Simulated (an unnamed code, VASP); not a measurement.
# Cross-check of BiTeBr between VASP and the unnamed code, part 2 of 2

Wanted: the spread between two codes on one cell, functional and k mesh. The cell is taken from a series of runs on this material, whose earlier steps may have relaxed, scaled, displaced or heated it; both programs get it as it stands.

VASP 6.6.1 and the unnamed code.

So far: The starting structure; VASP: relaxation of cell and atoms, LDA; the unnamed code: relaxation of cell and atoms, LDA; Side by side.

**5. VASP: zone-centre phonons, LDA**

Level of this step: LDA; plane waves and PAW (Bi_d, Te, Br) (VASP).

Second derivatives magnify differences that forces hide, and they need a tight electronic threshold.

The input, INCAR:

```
SYSTEM = BiTeBr
PREC = Accurate
ENCUT = 500
EDIFF = 1E-08
NELM = 120
ISMEAR = 0
SIGMA = 0.01
LREAL = .FALSE.
ALGO = Normal
GGA = CA
NBANDS = 20
LORBIT = 11
LWAVE = .FALSE.
LCHARG = .FALSE.
ISIF = 2
IBRION = 8
LASPH = .TRUE.
GGA_COMPAT = .FALSE.
EFERMI = MIDGAP
KPAR = 2
```

The input, POSCAR:

```
BiTeBr
1.0
    4.2279220045      0.0000000000      0.0000000000
   -2.1139610022      3.6614878611      0.0000000000
    0.0000000000      0.0000000000      6.3519265186
Bi Te Br
1 1 1
Direct
    0.0000000000      0.0000000000      0.0060047032
    0.3333333333      0.6666666667      0.2796295437
    0.6666666667      0.3333333333      0.7143657531
```

The input, KPOINTS:

```
Automatic mesh
0
Gamma
6 6 2
0 0 0
```

Potentials, in the order of the species: Bi_d, Te and Br (LDA family, release 64).

Started as:

```
mpirun -np 2 vasp_std
```

Numbers of over 12 decimals in the logs are rounded to 6 here.

Output:

```text
[... set-up lines as in an earlier step ...]
 entering main loop
       N       E                     dE             d eps       ncg     rms          rms(c)
DAV:   1     0.228387683790E+03    0.22839E+03   -0.12518E+04   560   0.128E+03
DAV:   2     0.977583962362E+01   -0.21861E+03   -0.21081E+03   632   0.321E+02
DAV:   3    -0.113832159158E+02   -0.21159E+02   -0.20800E+02   696   0.110E+02
DAV:   4    -0.120977638834E+02   -0.71455E+00   -0.71322E+00   648   0.225E+01
[...]
DAV:  12    -0.118506385529E+02    0.90596E-06   -0.39318E-06   724   0.125E-02    0.908E-03
DAV:  13    -0.118506384273E+02    0.12556E-06   -0.14319E-06   648   0.733E-03    0.160E-03
DAV:  14    -0.118506384264E+02    0.99453E-09   -0.68602E-08   648   0.178E-03
   1 F= -.11850638E+02 E0= -.11850638E+02  d E =0.000000E+00
 Linear response reoptimize wavefunctions to high precision
DAV:   1    -0.118506384287E+02   -0.23074E-08   -0.57457E-09   644   0.448E-04
DAV:   2    -0.118506384287E+02   -0.34106E-10   -0.18334E-10   388   0.113E-04
 Linear response DOF=           6
 Linear response progress:
[...]
RMM:  17    -0.139479031963E+00    0.52434E-10    0.28747E-07  2111   0.213E-04    0.451E-07
RMM:  18    -0.139479032065E+00   -0.10159E-09    0.29796E-07  2073   0.213E-04    0.328E-07
RMM:  19    -0.139479032052E+00    0.12170E-10    0.29211E-07  2067   0.213E-04    0.729E-08
 first order change of Fermi-energy  -0.83462E-05
 force on displaced ion       3 direction 1 :  -1.683   0.001  -0.000
 Linear response progress:
  Degree of freedom:   6/  6
       N       E                     dE             d eps       ncg     rms          rms(c)
RMM:   1    -0.156549048746E+00   -0.15655E+00    0.11755E-01  1203   0.161E+00
RMM:   2    -0.155650309123E+00    0.89874E-03   -0.14123E-03   982   0.288E-01    0.857E-02
RMM:   3    -0.155827891111E+00   -0.17758E-03   -0.28431E-04  1065   0.101E-01    0.535E-02
RMM:   4    -0.155953519413E+00   -0.12563E-03   -0.65660E-05  1021   0.442E-02    0.279E-02
[...]
RMM:  10    -0.156004238140E+00    0.25861E-06    0.11662E-06  1166   0.315E-04    0.281E-05
RMM:  11    -0.156004240622E+00   -0.24817E-08   -0.10618E-07  1142   0.235E-04    0.105E-05
RMM:  12    -0.156004236302E+00    0.43198E-08    0.56838E-08  1193   0.207E-04    0.277E-06
 first order change of Fermi-energy  -0.62293E+00
 force on displaced ion       3 direction 3 :  -0.000  -0.000  -3.053
 Linear response finished
```

From OUTCAR (step 5):

```text
  Total        0.0296188      0.0296188     -0.0245998      0.0000000      0.0000000      0.0000000
  in kB        0.4826001      0.4826001     -0.4008224      0.0000000      0.0000000      0.0000000
  external PRESSURE =       0.1881260 kB  Pullay stress =       0.0000000 kB

 POSITION                                       TOTAL-FORCE (eV/Angst)
 -----------------------------------------------------------------------------------
      0.00000      0.00000      0.03814         0.000000     -0.000000      0.017397
     -0.00000      2.44099      1.77619         0.000000     -0.000000      0.001513
      2.11396      1.22050      4.53760        -0.000000      0.000000     -0.018911
 -----------------------------------------------------------------------------------
    total drift:                                0.000000     -0.000000      0.000422

[... 1 part as in an earlier step ...]

[... 1 further part left out ...]
```

**6. The unnamed code: zone-centre phonons, LDA**

The same cell, functional (in two slightly different forms) and mesh now go to the unnamed code.

The cell is taken from a series of runs on this material, whose earlier steps may have relaxed, scaled, displaced or heated it; both programs get it as it stands.

The input, input.yaml:

```yaml
crystal:
  lattice:
    - [4.2279220045, 0.0, 0.0]
    - [-2.1139610022, 3.6614878611, 0.0]
    - [0.0, 0.0, 6.3519265186]
  atoms:
    - { symbol: Bi, position: [0.0, 0.0, 0.0060047032] }
    - { symbol: Te, position: [0.3333333333, 0.6666666667, 0.2796295437] }
    - { symbol: Br, position: [0.6666666667, 0.3333333333, 0.7143657531] }
kpoints:
  mp_grid: { grid: [6, 6, 2] }
hamiltonian:
  xc: lda
scf:
  occupations: { method: fixed }
output:
  eigenvalues: true
basis:
  ecutwfc: 260.0
phonons:
  method: dfpt
```

Started as:

```
dft run input.yaml --threads 8 --pin off --max-ram 14336MiB --backend cpu --events-out ev --progress --plain --runs-dir out
```

Output:

```text
[...]
Crystal: 3 atoms, lattice volume = 98.331 Å³
Basis set: ecut = 260 eV, 929 PW (Γ), exchange–correlation on 48×48×72 points (8 copies of the dense FFT grid, shifted against one another)
Bands: 23, of which v1, the nominal top of the filled ones, is band 19 counted from 1 (18 counted from 0)
Symmetry: 6 space group operations
k-points: 26 of 72 (irreducible under 2 space group operations, time reversal used)
[...]
ASR residual: 3.703e-4 → 0.000e0 eV/Å²; symmetrization residual: 1.314e-5 eV/Å²
  ASR residual per site (eV/Å²): 3.70e-4 1.09e-4 6.39e-5
  Γ frequencies (cm⁻¹): 0.00 0.00 0.00 78.70 78.70 112.37 118.32 118.32 161.27
  non-analytic LO–TO correction: not included (Born effective charges unavailable; polar crystals: no LO–TO splitting at Γ)
[key lines of the parts left out:]
SCF converged after 9 iterations
Free energy (F): -21607.036791 eV
Fermi energy:    6.935154 eV
```

Elapsed: 4.1 s, on 8 threads of Arm Neoverse V1, shared host; peak memory 0.46 GiB.

**7. Side by side**

What differs besides the data sets and the points named for the pairs above, as far as they apply: fixed occupations in the unnamed code, narrow Gaussian smearing in VASP; the data sets hold 38 valence electrons in the unnamed code (on its default PAW (the set named soft_2) files) and 28 in VASP. Total energies have different zeros and are not compared.

The two programs side by side:

| quantity | unnamed code | VASP | difference |
| --- | --- | --- | --- |
| optical mode 1 to 2 (cm⁻¹) | 78.7 | 77.9 | +1.02 % |
| optical mode 3 (cm⁻¹) | 112.4 | 111.8 | +0.50 % |
| optical mode 4 to 5 (cm⁻¹) | 118.3 | 117.1 | +1.06 % |
| optical mode 6 (cm⁻¹) | 161.3 | 160.5 | +0.45 % |

Modes are paired by rising frequency, not by their patterns, so a pair may set unlike modes beside each other; they are those without the splitting of longitudinal modes.

**8. What came out**

```json
{"difference in edge c after relaxation, in the typed setting (relaxation of cell and atoms, LDA)": "0.43 %", "r.m.s. difference of the optical zone-centre modes, each program's sorted by frequency (zone-centre phonons, LDA)": "0.93 cm⁻¹", "difference in optical mode 4 to 5 (zone-centre phonons, LDA)": "+1.1 %"}
```

The difference in edge c after relaxation, in the typed setting is 0.43 % (relaxation of cell and atoms, LDA), within the 1.2 % picked in this series as the mark of a large difference, as far as the stopping tolerances let one tell. The data sets hold unlike numbers of valence electrons (38 in the unnamed code and 28 in VASP), so part of the differences may come from the potentials. Among the rows given in per cent, the largest difference of the zone-centre phonons, LDA pair is in optical mode 4 to 5, +1.1 %. How closely two codes agree says nothing of how well the functional describes the real material.

[Lines on the potential files, build, host, timing and source positions are cut from VASP's logs without a mark.]

[Logs are printed without paths, hosts, clocks, repeated set-up lines and the standing remarks that a program may print on its own settings, such as how far it seeks lower states.]

[Hosts, paths, dates, database ids (printed as entryN), source tags and the programs' standing remarks are cut or masked in the printed files.]

[VASP runs that did not converge can be left out without a line of their own.]
